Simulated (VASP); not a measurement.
# Rb2MnF5 in VASP: relaxation of the atoms with PBEsol+U

Aim: the relaxation of the atoms of Rb2MnF5 with PBEsol+U.

Program: VASP 6.6.1. These are calculated values, not measurements. Logs are shortened: lines on timing, memory, paths and dates and some standing lists are left out, and cuts for length are marked.

**1. The cell of the first run**

The cell holds a repeated cell, 48 atoms: a = 8.513 Å, b = 8.513 Å, c = 12.534 Å, α = 90.00°, β = 90.00°, γ = 90.00°.

**2. Relaxation of the atoms, PBEsol+U, collinear spin, ferromagnetic start**

Contents of INCAR:

```
PREC     = Accurate       # precision mode
ENCUT    = 520            # plane-wave cutoff, eV
EDIFF    = 1E-7           # SCF threshold, eV
ISMEAR   = 0              # smearing method
SIGMA    = 0.01           # smearing width, eV
LREAL    = Auto         
LASPH    = True           # aspherical terms in the spheres
NELM     = 150            # most SCF steps
ALGO     = Normal         # electronic algorithm
ISIF     = 2              # what is computed and relaxed
LWAVE    = False          # write WAVECAR
LCHARG   = False          # write CHGCAR
ISPIN    = 2              # spin polarisation
MAGMOM   = 0 0 0 0 0 0 0 0 0 0 0 0 4 4 4 4 4 4 0 0 0 0 0 0 0 0 0 0 0 0 0 0 0 0 0 0 0 0 0 0 0 0 0 0 0 0 0 0 # initial moments
LORBIT   = 11             # projections on sites
NUPDOWN  = 24.0           # fixed moment
LMAXMIX  = 4              # l up to which the mixer works
LDAU     = True           # DFT+U
LDAUTYPE = 2            
LDAUL    = -1 2 -1        # shell
LDAUU    = 0 7 0          # U, eV
LDAUJ    = 0 0 0        
LDAUPRINT= 1            
GGA      = PS             # functional
IBRION   = 2              # ionic algorithm
NSW      = 80             # ionic steps
EDIFFG   = -0.025         # ionic threshold
NCORE    = 4
```

Contents of KPOINTS:

```
regular mesh
0
Gamma
  1 1 1
```

Contents of POSCAR:

```
Rb2MnF5
1.0
    6.0194888600      6.0194888600      0.0000000000
   -6.0194888600      6.0194888600      0.0000000000
    0.0000000000      0.0000000000     12.5338712700
Rb Mn F
12 6 30
Direct
    0.2500000000      0.2500000000      0.1666670000
    0.7500000000      0.7500000000      0.1666670000
    0.2500000000      0.7500000000      0.1666670000
    0.7500000000      0.2500000000      0.1666670000
    0.2500000000      0.2500000000      0.5000000000
    0.7500000000      0.7500000000      0.5000000000
    0.2500000000      0.7500000000      0.5000000000
    0.7500000000      0.2500000000      0.5000000000
    0.2500000000      0.2500000000      0.8333330000
    0.7500000000      0.7500000000      0.8333330000
    0.2500000000      0.7500000000      0.8333330000
    0.7500000000      0.2500000000      0.8333330000
    0.0000000000      0.0000000000      0.0000000000
    0.5000000000      0.5000000000      0.0000000000
    0.0000000000      0.0000000000      0.3333330000
    0.5000000000      0.5000000000      0.3333330000
    0.0000000000      0.0000000000      0.6666670000
    0.5000000000      0.5000000000      0.6666670000
    0.0000000000      0.0000000000      0.1666670000
    0.5000000000      0.5000000000      0.1666670000
    0.2802030000      0.5000000000      0.0000000000
    0.7802030000      0.0000000000      0.0000000000
    0.0000000000      0.7802030000      0.0000000000
    0.5000000000      0.2802030000      0.0000000000
    0.2197970000      0.0000000000      0.0000000000
    0.7197970000      0.5000000000      0.0000000000
    0.0000000000      0.2197970000      0.0000000000
    0.5000000000      0.7197970000      0.0000000000
    0.0000000000      0.0000000000      0.5000000000
    0.5000000000      0.5000000000      0.5000000000
    0.2802030000      0.5000000000      0.3333330000
    0.7802030000      0.0000000000      0.3333330000
    0.0000000000      0.7802030000      0.3333330000
    0.5000000000      0.2802030000      0.3333330000
    0.2197970000      0.0000000000      0.3333330000
    0.7197970000      0.5000000000      0.3333330000
    0.0000000000      0.2197970000      0.3333330000
    0.5000000000      0.7197970000      0.3333330000
    0.0000000000      0.0000000000      0.8333330000
    0.5000000000      0.5000000000      0.8333330000
    0.2802030000      0.5000000000      0.6666670000
    0.7802030000      0.0000000000      0.6666670000
    0.0000000000      0.7802030000      0.6666670000
    0.5000000000      0.2802030000      0.6666670000
    0.2197970000      0.0000000000      0.6666670000
    0.7197970000      0.5000000000      0.6666670000
    0.0000000000      0.2197970000      0.6666670000
    0.5000000000      0.7197970000      0.6666670000
```

Potentials or basis: VASP PAW PBE potentials, release 64 (Rb_sv, Mn_pv, F).

On the command line:

```console
$ cat potpaw_PBE.64/Rb_sv/POTCAR potpaw_PBE.64/Mn_pv/POTCAR potpaw_PBE.64/F/POTCAR > POTCAR
$ mpirun -np 8 vasp_gam > vasp.out
```

OUTCAR:

```text
PREC = Accurate
   ENCUT = 520
   EDIFF = 1E-7
   ISMEAR = 0
   LREAL = Auto
   LASPH = True
   NELM = 150
   ISIF = 2
   ISPIN = 2
   LORBIT = 11
   NUPDOWN = 24.0
   GGA = PS
   IBRION = 2
   NSW = 80
   EDIFFG = -0.025

 ion  position               nearest neighbor table
   1  0.250  0.250  0.167-  31 2.99  34 2.99  35 2.99  37 2.99  21 2.99  24 2.99  25 2.99  27 2.99
                            19 3.01  20 3.01  15 3.66  16 3.66  13 3.66  14 3.66   5 4.18   9 4.18
   2  0.750  0.750  0.167-  32 2.99  33 2.99  36 2.99  38 2.99  22 2.99  23 2.99  26 2.99  28 2.99
                            19 3.01  20 3.01  15 3.66  16 3.66  13 3.66  14 3.66   6 4.18  10 4.18
   3  0.250  0.750  0.167-  31 2.99  33 2.99  35 2.99  38 2.99  21 2.99  23 2.99  25 2.99  28 2.99
                            19 3.01  20 3.01  15 3.66  16 3.66  13 3.66  14 3.66   7 4.18  11 4.18
   4  0.750  0.250  0.167-  32 2.99  34 2.99  36 2.99  37 2.99  22 2.99  24 2.99  26 2.99  27 2.99
                            19 3.01  20 3.01  15 3.66  16 3.66  13 3.66  14 3.66   8 4.18  12 4.18
   5  0.250  0.250  0.500-  31 2.99  34 2.99  35 2.99  37 2.99  41 2.99  44 2.99  45 2.99  47 2.99
                            29 3.01  30 3.01  17 3.66  18 3.66  15 3.66  16 3.66   1 4.18   9 4.18
   6  0.750  0.750  0.500-  32 2.99  33 2.99  36 2.99  38 2.99  42 2.99  43 2.99  46 2.99  48 2.99
                            29 3.01  30 3.01  17 3.66  18 3.66  15 3.66  16 3.66   2 4.18  10 4.18
   7  0.250  0.750  0.500-  31 2.99  33 2.99  35 2.99  38 2.99  41 2.99  43 2.99  45 2.99  48 2.99
                            29 3.01  30 3.01  17 3.66  18 3.66  15 3.66  16 3.66   3 4.18  11 4.18
   8  0.750  0.250  0.500-  32 2.99  34 2.99  36 2.99  37 2.99  42 2.99  44 2.99  46 2.99  47 2.99
                            29 3.01  30 3.01  17 3.66  18 3.66  15 3.66  16 3.66   4 4.18  12 4.18
   9  0.250  0.250  0.833-  41 2.99  44 2.99  45 2.99  47 2.99  21 2.99  24 2.99  25 2.99  27 2.99
[... 56 lines left out ...]
 A1 = (   6.0194888600,   6.0194888600,   0.0000000000)
 A2 = (  -6.0194888600,   6.0194888600,   0.0000000000)
 A3 = (   0.0000000000,   0.0000000000,  12.5338712700)

Analysis of symmetry for initial positions (statically):
=====================================================================
 Subroutine PRICEL returns following result:

  LATTYP: Found a simple tetragonal cell.
 ALAT       =     6.0194888600
 C/A-ratio  =     0.6940710431
[... 12 lines left out ...]
 Subroutine GETGRP returns: Found 16 space group operations
 (whereof 16 operations were pure point group operations)
 out of a pool of 16 trial point group operations.

The static configuration has the point symmetry D_4h.

Analysis of symmetry for dynamics (positions and initial velocities):
=====================================================================
 Subroutine PRICEL returns following result:

  LATTYP: Found a simple tetragonal cell.
 ALAT       =     6.0194888600
 C/A-ratio  =     0.6940710431
[... 184 lines left out ...]

------------------------ aborting loop because EDIFF is reached ----------------------------------------

  FORCE on cell =-STRESS in cart. coord.  units (eV):
  Direction    XX          YY          ZZ          XY          YZ          ZX
  --------------------------------------------------------------------------------------
  -------------------------------------------------------------------------------------
  Total        7.0687316      7.0687316     -4.0587398      0.0000000      0.0000000      0.0000000
  in kB       12.4685979     12.4685979     -7.1592468      0.0000000      0.0000000      0.0000000
  external PRESSURE =       5.9259830 kB  Pullay stress =       0.0000000 kB
[... 349 lines left out ...]
--------------------------------------- Ionic step        3  -------------------------------------------

 number of electron     395.9999873 magnetization      23.9999982

 Free energy of the ion-electron system (eV)
  ---------------------------------------------------
  ext. energy  EPLUGINS =         0.00000000
  ---------------------------------------------------
  free energy    TOTEN  =      -240.44731007 eV

  energy without entropy =     -240.44731007  energy(sigma->0) =     -240.44731007

 E-fermi :  -2.7812     XC(G=0):  -8.3853

 val. band max:       -1.7104504681   @ k =   0.0000   0.0000   0.0000
 cond. band min:       0.7722259604   @ k =   0.0000   0.0000   0.0000
 fundamental gap:      2.4826764285
 Fermi energy:        -1.5121150342

 spin component 1

 k-point     1 :       0.0000    0.0000    0.0000
  band No.  band energies     occupation
      1     -51.3083      1.00000
      2     -51.3083      1.00000
      3     -51.3082      1.00000
      4     -51.3082      1.00000
      5     -51.3082      1.00000
      6     -51.3082      1.00000
[... 202 lines left out ...]
    209      -1.7105      1.00000
    210      -1.7105      1.00000
 Fermi energy:        -2.7812221422

 spin component 2

 k-point     1 :       0.0000    0.0000    0.0000
  band No.  band energies     occupation
      1     -47.2487      1.00000
      2     -47.2487      1.00000
      3     -47.2487      1.00000
      4     -47.2487      1.00000
      5     -47.2486      1.00000
      6     -47.2486      1.00000
[... 202 lines left out ...]
    209       4.4651      0.00000
    210       4.4798      0.00000
 [bands above 210 left out]

------------------------ aborting loop because EDIFF is reached ----------------------------------------

  FORCE on cell =-STRESS in cart. coord.  units (eV):
  Direction    XX          YY          ZZ          XY          YZ          ZX
  --------------------------------------------------------------------------------------
  -------------------------------------------------------------------------------------
  Total        1.2069769      1.2069769     -5.1774413      0.0000000      0.0000000     -0.0000000
  in kB        2.1289972      2.1289972     -9.1325343      0.0000000      0.0000000     -0.0000000
  external PRESSURE =      -1.6248466 kB  Pullay stress =       0.0000000 kB
[... 63 lines left out ...]
  FREE ENERGIE OF THE ION-ELECTRON SYSTEM (eV)
  ---------------------------------------------------
  free  energy   TOTEN  =      -240.4473100689 eV

  energy  without entropy=     -240.4473100689  energy(sigma->0) =     -240.44731007

 reached required accuracy - stopping structural energy minimisation

 total charge

# of ion       s       p       d       tot
------------------------------------------
    1        1.933   5.360   0.018   7.311
    2        1.933   5.360   0.018   7.311
    3        1.933   5.360   0.018   7.311
    4        1.933   5.360   0.018   7.311
    5        1.933   5.360   0.018   7.311
    6        1.933   5.360   0.018   7.311
[... 40 lines left out ...]
   47        1.735   4.342   0.000   6.076
   48        1.735   4.342   0.000   6.076
--------------------------------------------------
tot         76.905 232.722  28.708 338.335

 magnetization (x)

# of ion       s       p       d       tot
------------------------------------------
    1        0.000  -0.000   0.000   0.000
    2        0.000  -0.000   0.000   0.000
    3        0.000  -0.000   0.000   0.000
    4        0.000  -0.000   0.000   0.000
    5        0.000  -0.000   0.000   0.000
    6        0.000  -0.000   0.000   0.000
[... 40 lines left out ...]
   47        0.000  -0.022   0.000  -0.022
   48        0.000  -0.022   0.000  -0.022
--------------------------------------------------
tot          0.194  -0.024  23.345  23.515
```

Run time: 69 min. Hardware: 8 MPI ranks of AMD EPYC 7R13 (Zen 3), shared host; peak memory 0.26 GiB.

What came out:

* Free energy: -240.4473 eV
* Energy gained by relaxing: 1.2 meV/atom
* Ionic steps: 3
* Pressure after relaxing: -0.2 GPa
* Net moment: 24.00 μB per cell
* Site moments: Rb +0.00; Mn +3.95; F +0.06, -0.02 (each value once) μB
* Valence electrons inside the program's atomic spheres: Rb 7.31; Mn 11.37; F 6.10, 6.08 (each value once)

The path:
| step | energy change (eV) | largest force (eV/Å) | pressure (GPa) |
| --- | --- | --- | --- |
| 1 | 0.0000 | 0.2920 | 0.59 |
| 2 | -0.0545 | 0.0344 | -0.07 |
| 3 | -0.0553 | 0.0006 | -0.16 |

Final structure:
```xyz
48
Lattice="6.0195 6.0195 0.0000 -6.0195 6.0195 0.0000 0.0000 0.0000 12.5339" Properties=species:S:1:pos:R:3 pbc="T T T"
Rb    0.0000    3.0097    2.0890
Rb    0.0000    9.0292    2.0890
Rb   -3.0097    6.0195    2.0890
Rb    3.0097    6.0195    2.0890
Rb    0.0000    3.0097    6.2669
Rb    0.0000    9.0292    6.2669
Rb   -3.0097    6.0195    6.2669
Rb    3.0097    6.0195    6.2669
Rb    0.0000    3.0097   10.4449
Rb    0.0000    9.0292   10.4449
Rb   -3.0097    6.0195   10.4449
Rb    3.0097    6.0195   10.4449
Mn    0.0000    0.0000    0.0000
Mn    0.0000    6.0195    0.0000
Mn    0.0000    0.0000    4.1780
Mn    0.0000    6.0195    4.1780
Mn    0.0000    0.0000    8.3559
Mn    0.0000    6.0195    8.3559
F     0.0000    0.0000    2.0890
F     0.0000    6.0195    2.0890
F    -1.3344    4.6851    0.0000
F     4.6851    4.6851    0.0000
F    -4.6851    4.6851    0.0000
F     1.3344    4.6851    0.0000
F     1.3344    1.3344    0.0000
F     1.3344    7.3539    0.0000
F    -1.3344    1.3344    0.0000
F    -1.3344    7.3539    0.0000
F     0.0000    0.0000    6.2669
F     0.0000    6.0195    6.2669
F    -1.3344    4.6851    4.1780
F     4.6851    4.6851    4.1780
F    -4.6851    4.6851    4.1780
F     1.3344    4.6851    4.1780
F     1.3344    1.3344    4.1780
F     1.3344    7.3539    4.1780
F    -1.3344    1.3344    4.1780
F    -1.3344    7.3539    4.1780
F     0.0000    0.0000   10.4449
F     0.0000    6.0195   10.4449
F    -1.3344    4.6851    8.3559
F     4.6851    4.6851    8.3559
F    -4.6851    4.6851    8.3559
F     1.3344    4.6851    8.3559
F     1.3344    1.3344    8.3559
F     1.3344    7.3539    8.3559
F    -1.3344    1.3344    8.3559
F    -1.3344    7.3539    8.3559
```

Eigenvalues of the final occupation matrices:
```
     site  spin  trace               eigenvalues
site 13 d     1   4.34  0.41 0.97 0.97 0.98 1.01
site 13 d     2   0.44  0.04 0.04 0.05 0.10 0.21
site 14 d     1   4.34  0.41 0.97 0.97 0.98 1.01
site 14 d     2   0.44  0.04 0.04 0.05 0.10 0.21
site 15 d     1   4.34  0.41 0.97 0.97 0.98 1.01
site 15 d     2   0.44  0.04 0.04 0.05 0.10 0.21
site 16 d     1   4.34  0.41 0.97 0.97 0.98 1.01
site 16 d     2   0.44  0.04 0.04 0.05 0.10 0.21
site 17 d     1   4.34  0.41 0.97 0.97 0.98 1.01
site 17 d     2   0.44  0.04 0.04 0.05 0.10 0.21
site 18 d     1   4.34  0.41 0.97 0.97 0.98 1.01
site 18 d     2   0.44  0.04 0.04 0.05 0.10 0.21
```

Caveat: the k points lie up to 0.74 Å⁻¹ apart, far too coarse for converged energies, pressures or gaps; the PAW data sets were made with another functional, which shifts forces and pressure a little; the total moment is fixed, so each spin has its own Fermi level; only a ferromagnetic start was run, and an antiferromagnetic order may lie lower in energy. The state reached can hang on the start; a lower one may exist.
